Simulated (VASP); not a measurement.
# Mo3Os (Pm-3n) in VASP: further runs

Runs on Mo3Os. Level: r2SCAN. Tasks: single point.

Everything below comes from runs of VASP 6.6.1. Logs are shortened: lines on timing, memory, paths and dates and some standing lists are left out, and cuts for length are marked.

## 1. The cell of the first run

Symmetry: Pm-3n, No. 223, cubic system. The conventional cell has a = 4.869 Å, b = 4.869 Å, c = 4.869 Å, α = 90.00°, β = 90.00°, γ = 90.00°. Within 3.2 Å of Mo (site symmetry -4m2) lie 10 Mo at 2.43 to 2.98 Å and 4 Os at 2.72 Å. Within 3.6 Å of Os (site symmetry m-3) lie 12 Mo at 2.72 Å.

## 2. Single point, r2SCAN

POSCAR

```
Mo3Os
1.0
    4.8686322500      0.0000000000      0.0000000000
    0.0000000000      4.8686322500      0.0000000000
    0.0000000000      0.0000000000      4.8686322500
Mo Os
6 2
Direct
    0.2500000000      0.0000000000      0.5000000000
    0.5000000000      0.7500000000      0.0000000000
    0.7500000000      0.0000000000      0.5000000000
    0.5000000000      0.2500000000      0.0000000000
    0.0000000000      0.5000000000      0.7500000000
    0.0000000000      0.5000000000      0.2500000000
    0.0000000000      0.0000000000      0.0000000000
    0.5000000000      0.5000000000      0.5000000000
```

INCAR.step1

```
  ALGO = Normal
  EDIFF = 1E-4
  ENCUT = 520
  GGA = PE
  ISMEAR = -1
  LASPH = True
  LCHARG = False
  LREAL = False
  LWAVE = True
  NBANDS = 60
  NELM = 60
  PREC = Accurate
  SIGMA = 0.1
```

INCAR.step2

```
  ALGO = Normal
  EDIFF = 1E-6
  ENCUT = 520
  ISIF = 2
  ISMEAR = -1
  ISTART = 1
  LASPH = True
  LCHARG = True
  LELF = True
  LMIXTAU = True
  LREAL = False
  LVHAR = True
  LWAVE = False
  METAGGA = R2SCAN
  NBANDS = 60
  NELM = 60
  PREC = Accurate
  SIGMA = 0.1
```

KPOINTS

```
k-points
0
Gamma
  7 7 7
```

Potentials or basis: VASP PAW PBE potentials, release 64 (Mo_sv, Os).

Started as:

```bash
cat potpaw_PBE.64/Mo_sv/POTCAR potpaw_PBE.64/Os/POTCAR > POTCAR
cp INCAR.step1 INCAR
mpirun -np 1 vasp_std > vasp.out
cp INCAR.step2 INCAR
mpirun -np 1 vasp_std > vasp.out
```

OUTCAR:

```text
EDIFF = 1E-6
   ENCUT = 520
   ISIF = 2
   ISMEAR = -1
   ISTART = 1
   LASPH = True
   LREAL = False
   METAGGA = R2SCAN
   NELM = 60
   PREC = Accurate

 ion  position               nearest neighbor table
   1  0.250  0.000  0.500-   3 2.43   3 2.43   8 2.72   7 2.72   8 2.72   7 2.72   4 2.98   2 2.98
                             4 2.98   5 2.98   5 2.98   6 2.98   6 2.98   2 2.98
   2  0.500  0.750  0.000-   4 2.43   4 2.43   8 2.72   8 2.72   7 2.72   7 2.72   1 2.98   1 2.98
                             3 2.98   5 2.98   6 2.98   5 2.98   6 2.98   3 2.98
   3  0.750  0.000  0.500-   1 2.43   1 2.43   8 2.72   7 2.72   8 2.72   7 2.72   4 2.98   2 2.98
                             4 2.98   5 2.98   5 2.98   6 2.98   6 2.98   2 2.98
   4  0.500  0.250  0.000-   2 2.43   2 2.43   8 2.72   8 2.72   7 2.72   7 2.72   3 2.98   1 2.98
                             3 2.98   5 2.98   6 2.98   5 2.98   6 2.98   1 2.98
   5  0.000  0.500  0.750-   6 2.43   6 2.43   8 2.72   7 2.72   7 2.72   8 2.72   3 2.98   4 2.98
                             1 2.98   3 2.98   1 2.98   2 2.98   4 2.98   2 2.98
   6  0.000  0.500  0.250-   5 2.43   5 2.43   8 2.72   7 2.72   7 2.72   8 2.72   3 2.98   4 2.98
                             1 2.98   3 2.98   1 2.98   2 2.98   4 2.98   2 2.98
   7  0.000  0.000  0.000-   1 2.72   2 2.72   3 2.72   4 2.72   5 2.72   6 2.72   1 2.72   3 2.72
                             5 2.72   6 2.72   2 2.72   4 2.72
   8  0.500  0.500  0.500-   1 2.72   2 2.72   3 2.72   4 2.72   5 2.72   6 2.72   2 2.72   4 2.72
                             1 2.72   3 2.72   5 2.72   6 2.72

  LATTYP: Found a simple cubic cell.
 ALAT       =     4.8686322500

  Lattice vectors:

 A1 = (   4.8686322500,   0.0000000000,   0.0000000000)
 A2 = (   0.0000000000,   4.8686322500,   0.0000000000)
 A3 = (   0.0000000000,   0.0000000000,   4.8686322500)

Analysis of symmetry for initial positions (statically):
=====================================================================
 Subroutine PRICEL returns:
 Original cell was already a primitive cell.

 Routine SETGRP: Setting up the symmetry group for a
 simple cubic supercell.

 Subroutine GETGRP returns: Found 48 space group operations
 (whereof 24 operations were pure point group operations)
 out of a pool of 48 trial point group operations.

The static configuration has the point symmetry T_h .
 The point group associated with its full space group is O_h .

Analysis of symmetry for dynamics (positions and initial velocities):
=====================================================================
 Subroutine PRICEL returns:
 Original cell was already a primitive cell.

 Routine SETGRP: Setting up the symmetry group for a
 simple cubic supercell.

 Subroutine GETGRP returns: Found 48 space group operations
 (whereof 24 operations were pure point group operations)
 out of a pool of 48 trial point group operations.
[... 120 lines left out ...]
   NELECT =     100.0000    total number of electrons
   NUPDOWN=      -1.0000    fix difference up-down
   EMIN   =  10.00;   EMAX   =-10.00  energy-range for DOS
   EFERMI =   0.00;   METHOD = LEGACY
   ISMEAR =    -1;   SIGMA  =   0.10  broadening in eV -4-tet -1-fermi 0-gaus
   EFERMI_NEDOS =   21; number of points for ismear=-14 and -15
   IALGO  =     38    algorithm
   IMIX   =      4    mixing-type and parameters
     AMIX     =   0.40;   BMIX     =  1.00
     AMIX_MAG =   1.60;   BMIX_MAG =  1.00
  volume/ion in A,a.u.               =      14.43        97.35
  Fermi-wavevector in a.u.,A,eV,Ry     =   1.560754  2.949398 33.143164  2.435954
  Thomas-Fermi vector in A             =   2.663920
   LORBIT       =      0    0 simple, 1 ext, 2 COOP (PROOUT), +10 PAW based schemes
   METAGGA = R2SCAN    functional components
   LHFCALC =     F    Hartree Fock is set to
   AEXX    =    0.0000 exact exchange contribution
   IVDW    =     0    specifies the selected vdW correction
   LEPSILON=     F    determine dielectric tensor
   LRPA    =     F    only Hartree local field effects (RPA)
 non-spin polarized calculation
  energy-cutoff  :      520.00
  volume of cell :      115.40
 maximum number of plane-waves:      3123
   NGX = 19   NGY = 19   NGZ = 19

 number of electron      99.9999985 magnetization

 Free energy of the ion-electron system (eV)
  ---------------------------------------------------
  ext. energy  EPLUGINS =         0.00000000
  ---------------------------------------------------
  free energy    TOTEN  =      -262.08493427 eV

  energy without entropy =     -261.87077318  energy(sigma->0) =     -261.97785373

 E-fermi :  12.6010     XC(G=0): -15.1441

 val. band max:       12.5083005174   @ k =   0.1429   0.0000   0.0000
 cond. band min:      12.6035504014   @ k =   0.4286   0.1429   0.1429
 fundamental gap:      0.0952498840
 Fermi energy:        12.6009905063

 k-point     1 :       0.0000    0.0000    0.0000
  band No.  band energies     occupation
      1     -50.6448      2.00000
      2     -50.5097      2.00000
      3     -50.5097      2.00000
      4     -50.1359      2.00000
      5     -50.1359      2.00000
      6     -50.1359      2.00000
[... 1249 lines left out ...]
     59      14.6280      0.00000
     60      14.9913      0.00000

------------------------ aborting loop because EDIFF is reached ----------------------------------------

  FORCE on cell =-STRESS in cart. coord.  units (eV):
  Direction    XX          YY          ZZ          XY          YZ          ZX
  --------------------------------------------------------------------------------------
  -------------------------------------------------------------------------------------
  Total       16.5837809     16.5837809     16.5837809      0.0000000      0.0000000     -0.0000000
  in kB      230.2359940    230.2359940    230.2359940      0.0000000      0.0000000     -0.0000000
  external PRESSURE =     230.2359940 kB  Pullay stress =       0.0000000 kB

 VOLUME and BASIS-vectors are now :
 -----------------------------------------------------------------------------
  energy-cutoff  :      520.00
  volume of cell :      115.40
      direct lattice vectors                 reciprocal lattice vectors
     4.868632250  0.000000000  0.000000000     0.205396495  0.000000000  0.000000000
     0.000000000  4.868632250  0.000000000     0.000000000  0.205396495  0.000000000
     0.000000000  0.000000000  4.868632250     0.000000000  0.000000000  0.205396495

 POSITION                                       TOTAL-FORCE (eV/Angst)
 -----------------------------------------------------------------------------------
      1.21716      0.00000      2.43432        -0.000000      0.000000     -0.000000
      2.43432      3.65147      0.00000        -0.000000     -0.000000      0.000000
      3.65147      0.00000      2.43432         0.000000     -0.000000      0.000000
      2.43432      1.21716      0.00000         0.000000      0.000000     -0.000000
      0.00000      2.43432      3.65147         0.000000     -0.000000     -0.000000
      0.00000      2.43432      1.21716         0.000000     -0.000000      0.000000
      0.00000      0.00000      0.00000         0.000000      0.000000     -0.000000
      2.43432      2.43432      2.43432         0.000000      0.000000     -0.000000
 -----------------------------------------------------------------------------------
    total drift:                                0.000000      0.000000     -0.000000

  FREE ENERGIE OF THE ION-ELECTRON SYSTEM (eV)
  ---------------------------------------------------
  free  energy   TOTEN  =      -262.0849342728 eV

  energy  without entropy=     -261.8707731850  energy(sigma->0) =     -261.97785373
```

OUTCAR.step1:

```text
EDIFF = 1E-4
   ENCUT = 520
   GGA = PE
   ISMEAR = -1
   LASPH = True
   LREAL = False
[... 1507 lines left out ...]
      0.00000      2.43432      1.21716         0.000000     -0.000000      0.000000
      0.00000      0.00000      0.00000         0.000000     -0.000000      0.000000
      2.43432      2.43432      2.43432         0.000000     -0.000000      0.000000
 -----------------------------------------------------------------------------------
    total drift:                                0.000000      0.000000     -0.000000

  FREE ENERGIE OF THE ION-ELECTRON SYSTEM (eV)
  ---------------------------------------------------
  free  energy   TOTEN  =       -87.5759635649 eV

  energy  without entropy=      -87.3474875485  energy(sigma->0) =      -87.46172556
```

OSZICAR.step1:

```text
N       E                     dE             d eps       ncg     rms          rms(c)
DAV:   1     0.127086954721E+04    0.12709E+04   -0.60521E+04  2480   0.175E+03
DAV:   2    -0.184994916256E+02   -0.12894E+04   -0.12578E+04  2456   0.588E+02
DAV:   3    -0.897043457626E+02   -0.71205E+02   -0.67941E+02  3224   0.120E+02
DAV:   4    -0.924933921791E+02   -0.27890E+01   -0.27284E+01  2904   0.206E+01
DAV:   5    -0.925914070419E+02   -0.98015E-01   -0.97549E-01  3116   0.389E+00    0.498E+01
DAV:   6    -0.884750216807E+02    0.41164E+01   -0.73373E+00  2684   0.144E+01    0.180E+01
DAV:   7    -0.876386316149E+02    0.83639E+00   -0.29595E+00  2824   0.818E+00    0.346E+00
DAV:   8    -0.876006618497E+02    0.37970E-01   -0.27340E-01  3348   0.285E+00    0.131E+00
DAV:   9    -0.875761455933E+02    0.24516E-01   -0.55456E-02  3184   0.117E+00    0.427E-01
DAV:  10    -0.875758829038E+02    0.26269E-03   -0.31313E-03  3052   0.344E-01    0.107E-01
DAV:  11    -0.875759635649E+02   -0.80661E-04   -0.26085E-04  2080   0.802E-02
   1 F= -.87575964E+02 E0= -.87461726E+02  d E =-.228476E+00
```

Wall time 8.7 min (1 thread of Intel Xeon 8259CL, shared host); peak memory 0.28 GiB.

Results:

| Property | Result |
| --- | --- |
| Free energy | -262.0849 eV |
| Pressure | 23.0 GPa |
| Band gap on the k mesh | zero (bands 50 and 51 overlap by 0.77 eV) |

Caveat: the cell stands under pressure; the PAW data sets were made with another functional, which shifts forces and pressure a little; spin-orbit coupling is left out, which moves the levels of the heavy elements.

## 3. Single point, r2SCAN

This run uses another cell than the first one, of 14.73 Å³/atom.

POSCAR, as its differences from that of step 2:

```diff
@@ -2,5 +2,5 @@
 1.0
-    4.8686322500      0.0000000000      0.0000000000
-    0.0000000000      4.8686322500      0.0000000000
-    0.0000000000      0.0000000000      4.8686322500
+    4.9029195200      0.0000000000      0.0000000000
+    0.0000000000      4.9029195200      0.0000000000
+    0.0000000000      0.0000000000      4.9029195200
 Mo Os
```

INCAR.step1

```
SYSTEM = Mo3Os
PREC = Accurate ; ENCUT = 520
ISMEAR = -1 ; SIGMA = 0.1
LREAL = .FALSE. ; LASPH = .TRUE.
NELM = 80 ; NBANDS = 60
GGA = PE ; ALGO = Normal
EDIFF = 1E-4 ; LWAVE = .TRUE.
LCHARG = .FALSE.
```

INCAR.step2

```
SYSTEM = Mo3Os
PREC = Accurate ; ENCUT = 520
EDIFF = 1E-6 ; ISMEAR = -1
SIGMA = 0.1 ; LREAL = .FALSE.
LASPH = .TRUE. ; NELM = 80
ALGO = Normal ; ISIF = 2
LWAVE = .FALSE. ; LCHARG = .FALSE.
METAGGA = R2SCAN ; LMIXTAU = .TRUE.
NBANDS = 60 ; ISTART = 1
```

KPOINTS

```
regular mesh
0
G
  7 7 7
  0 0 0
```

Potentials or basis: VASP PAW PBE potentials, release 64 (Mo_sv, Os).

Started as:

```bash
cat potpaw_PBE.64/Mo_sv/POTCAR potpaw_PBE.64/Os/POTCAR > POTCAR
cp INCAR.step1 INCAR
mpirun -np 1 vasp_std > vasp.out
cp INCAR.step2 INCAR
mpirun -np 1 vasp_std > vasp.out
```

OUTCAR:

```text
SYSTEM = Mo3Os
   PREC = Accurate
   ENCUT = 520
   EDIFF = 1E-6
   ISMEAR = -1
   LREAL = .FALSE.
   LASPH = .TRUE.
   NELM = 80
   ISIF = 2
   METAGGA = R2SCAN
   ISTART = 1

 ion  position               nearest neighbor table
   1  0.250  0.000  0.500-   3 2.45   3 2.45   8 2.74   7 2.74   8 2.74   7 2.74   4 3.00   2 3.00
                             4 3.00   5 3.00   5 3.00   6 3.00   6 3.00   2 3.00
   2  0.500  0.750  0.000-   4 2.45   4 2.45   8 2.74   8 2.74   7 2.74   7 2.74   1 3.00   1 3.00
                             3 3.00   5 3.00   6 3.00   5 3.00   6 3.00   3 3.00
   3  0.750  0.000  0.500-   1 2.45   1 2.45   8 2.74   7 2.74   8 2.74   7 2.74   4 3.00   2 3.00
                             4 3.00   5 3.00   5 3.00   6 3.00   6 3.00   2 3.00
   4  0.500  0.250  0.000-   2 2.45   2 2.45   8 2.74   8 2.74   7 2.74   7 2.74   3 3.00   1 3.00
[... 1477 lines left out ...]

 VOLUME and BASIS-vectors are now :
 -----------------------------------------------------------------------------
  energy-cutoff  :      520.00
  volume of cell :      117.86
      direct lattice vectors                 reciprocal lattice vectors
     4.902919520  0.000000000  0.000000000     0.203960109  0.000000000  0.000000000
     0.000000000  4.902919520  0.000000000     0.000000000  0.203960109  0.000000000
     0.000000000  0.000000000  4.902919520     0.000000000  0.000000000  0.203960109

 POSITION                                       TOTAL-FORCE (eV/Angst)
 -----------------------------------------------------------------------------------
      1.22573      0.00000      2.45146        -0.000000     -0.000000     -0.000000
      2.45146      3.67719      0.00000        -0.000000      0.000000      0.000000
      3.67719      0.00000      2.45146         0.000000      0.000000      0.000000
      2.45146      1.22573      0.00000        -0.000000      0.000000     -0.000000
      0.00000      2.45146      3.67719        -0.000000      0.000000     -0.000000
      0.00000      2.45146      1.22573        -0.000000     -0.000000      0.000000
      0.00000      0.00000      0.00000         0.000000      0.000000      0.000000
      2.45146      2.45146      2.45146         0.000000      0.000000      0.000000
 -----------------------------------------------------------------------------------
    total drift:                                0.000000      0.000000     -0.000000

  FREE ENERGIE OF THE ION-ELECTRON SYSTEM (eV)
  ---------------------------------------------------
  free  energy   TOTEN  =      -262.3749822318 eV

  energy  without entropy=     -262.1541924094  energy(sigma->0) =     -262.26458732
```

OUTCAR.step1:

```text
SYSTEM = Mo3Os
   PREC = Accurate
   ENCUT = 520
   ISMEAR = -1
   LREAL = .FALSE.
   LASPH = .TRUE.
[... 1508 lines left out ...]
      0.00000      2.45146      1.22573        -0.000000     -0.000000      0.000000
      0.00000      0.00000      0.00000        -0.000000     -0.000000      0.000000
      2.45146      2.45146      2.45146        -0.000000     -0.000000      0.000000
 -----------------------------------------------------------------------------------
    total drift:                                0.000000      0.000000     -0.000000

  FREE ENERGIE OF THE ION-ELECTRON SYSTEM (eV)
  ---------------------------------------------------
  free  energy   TOTEN  =       -87.9113071075 eV

  energy  without entropy=      -87.6760545722  energy(sigma->0) =      -87.79368084
```

OSZICAR.step1:

```text
N       E                     dE             d eps       ncg     rms          rms(c)
DAV:   1     0.127399713293E+04    0.12740E+04   -0.60411E+04  2496   0.174E+03
DAV:   2    -0.174919611321E+02   -0.12915E+04   -0.12607E+04  2460   0.586E+02
DAV:   3    -0.899843062472E+02   -0.72492E+02   -0.69316E+02  3280   0.120E+02
DAV:   4    -0.929584854941E+02   -0.29742E+01   -0.29056E+01  2928   0.206E+01
DAV:   5    -0.930695053802E+02   -0.11102E+00   -0.11052E+00  3184   0.404E+00    0.474E+01
DAV:   6    -0.888049643570E+02    0.42645E+01   -0.78239E+00  2692   0.147E+01    0.165E+01
DAV:   7    -0.879734384527E+02    0.83153E+00   -0.29918E+00  2848   0.809E+00    0.332E+00
DAV:   8    -0.879378137122E+02    0.35625E-01   -0.29341E-01  3348   0.289E+00    0.130E+00
DAV:   9    -0.879114770115E+02    0.26337E-01   -0.68355E-02  3228   0.124E+00    0.431E-01
DAV:  10    -0.879112077191E+02    0.26929E-03   -0.36604E-03  3076   0.365E-01    0.121E-01
DAV:  11    -0.879113081225E+02   -0.10040E-03   -0.32121E-04  2276   0.846E-02    0.315E-02
DAV:  12    -0.879113071075E+02    0.10150E-05   -0.27528E-05  1456   0.305E-02
   1 F= -.87911307E+02 E0= -.87793681E+02  d E =-.235253E+00
```

It took 9.1 min on 1 thread of Intel Xeon 8259CL, shared host; peak memory 0.28 GiB.

What came out:

| Property | Result |
| --- | --- |
| Free energy | -262.3750 eV |
| Pressure | 14.9 GPa |
| Band gap on the k mesh | zero (bands 50 and 51 overlap by 0.72 eV) |

Levels at points of the mesh, in eV from the Fermi level:
| k point | band 48 | band 49 | band 50 | band 51 | band 52 | band 53 |
| --- | --- | --- | --- | --- | --- | --- |
| (0.00, 0.00, 0.00) | -1.57 | -1.57 | 0.55 | 0.55 | 0.62 | 0.62 |

Caveat: the cell stands under pressure; the PAW data sets were made with another functional, which shifts forces and pressure a little; spin-orbit coupling is left out, which moves the levels of the heavy elements.

(Continued in part 2 of 2.)

The gap in the log of VASP goes by the Fermi energy; the results here count the filled bands.